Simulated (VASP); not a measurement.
# LuTl3 (Pm-3m) in VASP: further runs

The runs below take LuTl3 through electric field gradients, with PBEsol.

All numbers are computed with VASP 6.6.1; they aren't measurements. Logs are shortened: lines on timing, memory, paths and dates and some standing lists are left out, and cuts for length are marked.

## 1. The cell of the first run

It takes space group Pm-3m (No. 221, cubic). The conventional cell has a = 4.590 Å, b = 4.590 Å, c = 4.590 Å, α = 90.00°, β = 90.00°, γ = 90.00°. Within 4.3 Å of Lu (site symmetry m-3m) lie 12 Tl at 3.25 Å. Within 4.3 Å of Tl (site symmetry 4/mmm) lie 4 Lu at 3.25 Å and 8 Tl at 3.25 Å.

## 2. Electric field gradients, PBEsol (24.18 Å³/atom)

File INCAR:

```
ALGO = Normal ; EDIFF = 1E-8
ENCUT = 520 ; GGA = PS
ISIF = 2 ; ISMEAR = -1
LASPH = T ; LCHARG = F
LEFG = T ; LREAL = F
LWAVE = F ; NBANDS = 40
NELM = 80 ; PREC = Accurate
SIGMA = 0.08
```

File KPOINTS:

```
k-points
0
Gamma
  7 7 7
```

File POSCAR:

```
LuTl3
1.0
    4.5901139127      0.0000000000      0.0000000000
    0.0000000000      4.5901139127      0.0000000000
    0.0000000000      0.0000000000      4.5901139127
Lu Tl
1 3
Direct
    0.0000000000      0.0000000000      0.0000000000
    0.0000000000      0.5000000000      0.5000000000
    0.5000000000      0.0000000000      0.5000000000
    0.5000000000      0.5000000000      0.0000000000
```

Potentials or basis: VASP PAW PBE potentials, release 64 (Lu, Tl_d).

Launch:

```console
cat potpaw_PBE.64/Lu/POTCAR potpaw_PBE.64/Tl_d/POTCAR > POTCAR
mpirun -np 1 vasp_std > vasp.out
```

OUTCAR:

```text
EDIFF = 1E-8
   ENCUT = 520
   GGA = PS
   ISIF = 2
   ISMEAR = -1
   LASPH = T
   LREAL = F
   NELM = 80
   PREC = Accurate

 ion  position               nearest neighbor table
   1  0.000  0.000  0.000-   2 3.25   3 3.25   4 3.25   2 3.25   3 3.25   2 3.25   4 3.25   2 3.25
                             3 3.25   4 3.25   3 3.25   4 3.25
   2  0.000  0.500  0.500-   1 3.25   3 3.25   4 3.25   1 3.25   4 3.25   1 3.25   3 3.25   1 3.25
                             3 3.25   4 3.25   4 3.25   3 3.25
   3  0.500  0.000  0.500-   1 3.25   2 3.25   4 3.25   1 3.25   4 3.25   2 3.25   4 3.25   4 3.25
                             1 3.25   2 3.25   1 3.25   2 3.25
   4  0.500  0.500  0.000-   1 3.25   2 3.25   3 3.25   2 3.25   3 3.25   1 3.25   3 3.25   3 3.25
                             1 3.25   2 3.25   2 3.25   1 3.25

  LATTYP: Found a simple cubic cell.
 ALAT       =     4.5901139127

  Lattice vectors:

 A1 = (   4.5901139127,   0.0000000000,   0.0000000000)
 A2 = (   0.0000000000,   4.5901139127,   0.0000000000)
 A3 = (   0.0000000000,   0.0000000000,   4.5901139127)

Analysis of symmetry for initial positions (statically):
=====================================================================
 Subroutine PRICEL returns:
 Original cell was already a primitive cell.

 Routine SETGRP: Setting up the symmetry group for a
 simple cubic supercell.

 Subroutine GETGRP returns: Found 48 space group operations
 (whereof 48 operations were pure point group operations)
 out of a pool of 48 trial point group operations.

The static configuration has the point symmetry O_h .

Analysis of symmetry for dynamics (positions and initial velocities):
=====================================================================
 Subroutine PRICEL returns:
 Original cell was already a primitive cell.

 Routine SETGRP: Setting up the symmetry group for a
 simple cubic supercell.

 Subroutine GETGRP returns: Found 48 space group operations
 (whereof 48 operations were pure point group operations)
 out of a pool of 48 trial point group operations.

The dynamic configuration has the point symmetry O_h .

 Subroutine INISYM returns: Found 48 space group operations
 (whereof 48 operations are pure point group operations),
 and found     1 'primitive' translations

----------------------------------------------------------------------------------------

                                     Primitive cell

  volume of cell :      96.7098

  direct lattice vectors                    reciprocal lattice vectors
     4.590113913  0.000000000  0.000000000     0.217859517  0.000000000  0.000000000
     0.000000000  4.590113913  0.000000000     0.000000000  0.217859517  0.000000000
     0.000000000  0.000000000  4.590113913     0.000000000  0.000000000  0.217859517

  length of vectors
     4.590113913  4.590113913  4.590113913     0.217859517  0.217859517  0.217859517

  position of ions in fractional coordinates (direct lattice)
     0.000000000  0.000000000  0.000000000
     0.000000000  0.500000000  0.500000000
     0.500000000  0.000000000  0.500000000
     0.500000000  0.500000000  0.000000000

  ion indices of the primitive-cell ions
   primitive index   ion index
                 1           1
                 2           2
                 3           3
                 4           4

----------------------------------------------------------------------------------------

 KPOINTS: k-points

Automatic generation of k-mesh.
 Grid dimensions read from file:
 generate k-points for:    7    7    7

 Generating k-lattice:

  Cartesian coordinates                     Fractional coordinates (reciprocal lattice)
     0.031122788  0.000000000  0.000000000     0.142857143  0.000000000  0.000000000
     0.000000000  0.031122788  0.000000000     0.000000000  0.142857143  0.000000000
     0.000000000  0.000000000  0.031122788     0.000000000  0.000000000  0.142857143

  Length of vectors
     0.031122788  0.031122788  0.031122788

  Shift w.r.t. Gamma in fractional coordinates (k-lattice)
     0.000000000  0.000000000  0.000000000

 Subroutine IBZKPT returns following result:
 ===========================================

 Found     20 irreducible k-points:

 Following reciprocal coordinates:
            Coordinates               Weight
  0.000000  0.000000  0.000000      1.000000
  0.142857  0.000000  0.000000      6.000000
  0.285714  0.000000  0.000000      6.000000
  0.428571  0.000000  0.000000      6.000000
  0.142857  0.142857  0.000000     12.000000
  0.285714  0.142857  0.000000     24.000000
[... 12 lines left out ...]
  0.428571  0.428571  0.285714     24.000000
  0.428571  0.428571  0.428571      8.000000
   k-points           NKPTS =     20   k-points in BZ     NKDIM =     20   number of bands    NBANDS=     40
   number of dos      NEDOS =    301   number of ions     NIONS =      4
   total plane-waves  NPLWV =  46656
   dimension x,y,z NGX =    36 NGY =   36 NGZ =   36
   dimension x,y,z NGXF=    72 NGYF=   72 NGZF=   72
   ions per type =               1   3
   NGX,Y,Z   is equivalent  to a cutoff of  13.04, 13.04, 13.04 a.u.
   NGXF,Y,Z  is equivalent  to a cutoff of  26.08, 26.08, 26.08 a.u.
 SYSTEM =  unknown system
   PREC   = accura    normal or accurate (medium, high low for compatibility)
   ISTART =      0    job   : 0-new  1-cont  2-samecut
   ICHARG =      2    charge: 1-file 2-atom 10-const
   ISPIN  =      1    spin polarized calculation?
   LNONCOLLINEAR =      F non collinear calculations
   LSORBIT =      F    spin-orbit coupling
   LASPH  =      T    aspherical Exc in radial PAW
   ENCUT  =  520.0 eV  38.22 Ry    6.18 a.u.   8.53  8.53  8.53*2*pi/ulx,y,z
   NELM   =     80;   NELMIN=  2; NELMDL= -5     # of ELM steps
   EDIFF  = 0.1E-07   stopping-criterion for ELM
   LREAL  =      F    real-space projection
   EDIFFG = 0.1E-06   stopping-criterion for IOM
   NSW    =      0    number of steps for IOM
   IBRION =     -1    ionic relax: 0-MD 1-quasi-New 2-CG
   NFREE  =      0    steps in history (QN), initial steepest desc. (CG)
   ISIF   =      2    stress and relaxation
   ISYM   =      2    0-nonsym 1-usesym 2-fastsym
   POTIM  = 0.5000    time-step for ionic-motion
   TEBEG  =    0.0;   TEEND  =   0.0 temperature during run
   PSTRESS=    0.0 pullay stress
   NELECT =      64.0000    total number of electrons
   NUPDOWN=      -1.0000    fix difference up-down
   EMIN   =  10.00;   EMAX   =-10.00  energy-range for DOS
   EFERMI =   0.00;   METHOD = LEGACY
   ISMEAR =    -1;   SIGMA  =   0.08  broadening in eV -4-tet -1-fermi 0-gaus
   EFERMI_NEDOS =   21; number of points for ismear=-14 and -15
   IALGO  =     38    algorithm
   IMIX   =      4    mixing-type and parameters
     AMIX     =   0.40;   BMIX     =  1.00
     AMIX_MAG =   1.60;   BMIX_MAG =  1.00
  volume/ion in A,a.u.               =      24.18       163.16
  Fermi-wavevector in a.u.,A,eV,Ry     =   1.426630  2.695940 27.691573  2.035273
  Thomas-Fermi vector in A             =   2.546886
   LORBIT       =      0    0 simple, 1 ext, 2 COOP (PROOUT), +10 PAW based schemes
   GGA     = PS    functional components
   LHFCALC =     F    Hartree Fock is set to
   AEXX    =    0.0000 exact exchange contribution
   IVDW    =     0    specifies the selected vdW correction
   LEPSILON=     F    determine dielectric tensor
   LRPA    =     F    only Hartree local field effects (RPA)
 non-spin polarized calculation
  energy-cutoff  :      520.00
  volume of cell :       96.71
 maximum number of plane-waves:      2620
 NGX is ok and might be reduce to    36
   NGX = 17   NGY = 17   NGZ = 17

 number of electron      64.0000017 magnetization

 Free energy of the ion-electron system (eV)
  ---------------------------------------------------
  ext. energy  EPLUGINS =         0.00000000
  ---------------------------------------------------
  free energy    TOTEN  =       -13.61693411 eV

  energy without entropy =      -13.58060972  energy(sigma->0) =      -13.59877191

 E-fermi :   7.1199     XC(G=0): -11.3720

 val. band max:        7.0773691848   @ k =   0.1429   0.1429   0.0000
 cond. band min:       7.1277526736   @ k =   0.1429   0.1429   0.1429
 fundamental gap:      0.0503834888
 Fermi energy:         7.1199094417

 k-point     1 :       0.0000    0.0000    0.0000
  band No.  band energies     occupation
      1     -49.6937      2.00000
      2     -20.3574      2.00000
      3     -20.3574      2.00000
      4     -20.3574      2.00000
      5      -5.1758      2.00000
      6      -5.1020      2.00000
[... 32 lines left out ...]
     39      11.3574      0.00000
     40      11.3574      0.00000

 k-point     2 :       0.1429    0.0000    0.0000
  band No.  band energies     occupation
      1     -49.6937      2.00000
      2     -20.3609      2.00000
      3     -20.3576      2.00000
      4     -20.3576      2.00000
      5      -5.1293      2.00000
      6      -5.0879      2.00000
[... 32 lines left out ...]
     39      11.9707      0.00000
     40      11.9707      0.00000

 k-point     3 :       0.2857    0.0000    0.0000
  band No.  band energies     occupation
      1     -49.6937      2.00000
      2     -20.3687      2.00000
      3     -20.3580      2.00000
      4     -20.3580      2.00000
      5      -5.0538      2.00000
      6      -5.0077      2.00000
[... 32 lines left out ...]
     39      12.0934      0.00000
     40      12.0934      0.00000

 k-point     4 :       0.4286    0.0000    0.0000
  band No.  band energies     occupation
      1     -49.6936      2.00000
      2     -20.3749      2.00000
      3     -20.3583      2.00000
      4     -20.3583      2.00000
      5      -5.0229      2.00000
      6      -4.8785      2.00000
[... 32 lines left out ...]
     39      11.5277      0.00000
     40      11.5277      0.00000
[... 600 lines left out ...]
     39      12.1051      0.00000
     40      13.2704      0.00000

 k-point    19 :       0.4286    0.4286    0.2857
  band No.  band energies     occupation
      1     -49.6934      2.00000
      2     -20.3699      2.00000
      3     -20.3694      2.00000
      4     -20.3650      2.00000
      5      -4.9442      2.00000
      6      -4.8764      2.00000
[... 32 lines left out ...]
     39      11.5366      0.00000
     40      13.8933      0.00000

 k-point    20 :       0.4286    0.4286    0.4286
  band No.  band energies     occupation
      1     -49.6934      2.00000
      2     -20.3688      2.00000
      3     -20.3682      2.00000
      4     -20.3682      2.00000
      5      -4.9753      2.00000
      6      -4.9489      2.00000
[... 32 lines left out ...]
     39      11.4620      0.00000
     40      15.7363      0.00000

------------------------ aborting loop because EDIFF is reached ----------------------------------------

  FORCE on cell =-STRESS in cart. coord.  units (eV):
  Direction    XX          YY          ZZ          XY          YZ          ZX
  --------------------------------------------------------------------------------------
  -------------------------------------------------------------------------------------
  Total        1.3043043      1.3043043      1.3043043      0.0000000      0.0000000      0.0000000
  in kB       21.6082267     21.6082267     21.6082267      0.0000000      0.0000000      0.0000000
  external PRESSURE =      21.6082267 kB  Pullay stress =       0.0000000 kB

 VOLUME and BASIS-vectors are now :
 -----------------------------------------------------------------------------
  energy-cutoff  :      520.00
  volume of cell :       96.71
      direct lattice vectors                 reciprocal lattice vectors
     4.590113913  0.000000000  0.000000000     0.217859517  0.000000000  0.000000000
     0.000000000  4.590113913  0.000000000     0.000000000  0.217859517  0.000000000
     0.000000000  0.000000000  4.590113913     0.000000000  0.000000000  0.217859517

 POSITION                                       TOTAL-FORCE (eV/Angst)
 -----------------------------------------------------------------------------------
      0.00000      0.00000      0.00000         0.000000      0.000000      0.000000
      0.00000      2.29506      2.29506         0.000000      0.000000      0.000000
      2.29506      0.00000      2.29506         0.000000      0.000000      0.000000
      2.29506      2.29506      0.00000         0.000000      0.000000      0.000000
 -----------------------------------------------------------------------------------
    total drift:                                0.000000      0.000000      0.000000

  FREE ENERGIE OF THE ION-ELECTRON SYSTEM (eV)
  ---------------------------------------------------
  free  energy   TOTEN  =       -13.6169341139 eV

  energy  without entropy=      -13.5806097151  energy(sigma->0) =      -13.59877191

 Electric field gradients (V/A^2)
---------------------------------------------------------------------
 ion       V_xx      V_yy      V_zz      V_xy      V_xz      V_yz
---------------------------------------------------------------------
   1       0.000     0.000    -0.000     0.000     0.000    -0.000
   2     265.314  -132.657  -132.657    -0.000    -0.000     0.000
   3    -132.657   265.314  -132.657    -0.000     0.000    -0.000
   4    -132.657  -132.657   265.314    -0.000     0.000    -0.000
---------------------------------------------------------------------

 Electric field gradients after diagonalization (V/A^2)
 (convention: |V_zz| > |V_xx| > |V_yy|)
----------------------------------------------------------------------
 ion       V_xx      V_yy      V_zz     asymmetry (V_yy - V_xx)/ V_zz
----------------------------------------------------------------------
   1       0.000     0.000    -0.000       0.055
   2    -132.657  -132.657   265.314       0.000
   3    -132.657  -132.657   265.314       0.000
   4    -132.657  -132.657   265.314       0.000
----------------------------------------------------------------------

           NMR quadrupolar parameters

 Cq : quadrupolar parameter    Cq=e*Q*V_zz/h
 eta: asymmetry parameters     (V_yy - V_xx)/ V_zz
 Q  : nuclear electric quadrupole moment in mb (millibarn)
----------------------------------------------------------------------
 ion       Cq(MHz)       eta       Q (mb)
----------------------------------------------------------------------
   1      -0.000       0.055       1.000
   2       0.642       0.000       1.000
   3       0.642       0.000       1.000
   4       0.642       0.000       1.000
----------------------------------------------------------------------
```

Run time: 33 s. Hardware: 1 thread of Intel Xeon 6975P-C (Granite Rapids), shared host; peak memory 0.24 GiB.

Results:

| Quantity | Value |
| --- | --- |
| Free energy | -13.6169 eV |
| Pressure | 2.2 GPa |
| Band gap on the k mesh | zero (bands 32 and 33 overlap by 2.65 eV) |
| Largest electric field gradient by atom | Lu +0.0; Tl +265.3 V/Å² |

Levels at points of the mesh, in eV from the Fermi level:
```csv
k point,band 28,band 29,band 30,band 31,band 32,band 33,band 34,band 35,band 36,band 37
"(0.00, 0.00, 0.00)",-3.82,-3.82,-1.68,-1.68,-1.68,2.57,2.57,2.57,2.59,3.17
```

Electric field gradients, principal values (V/Å²):
```tsv
atom	least	middle	greatest (by size)
1 Lu	0.000	0.000	0.000
2 Tl	-132.657	-132.657	265.314
3 Tl	-132.657	-132.657	265.314
4 Tl	-132.657	-132.657	265.314
```

Caveat: without QUAD_EFG the Cq values of the log hold for a quadrupole moment of 1 mb, not for the nuclei; the PAW data sets were made with another functional, which shifts forces and pressure a little; spin-orbit coupling is left out, which moves the levels of the heavy elements.

(Part 1 of 3 ends here.)
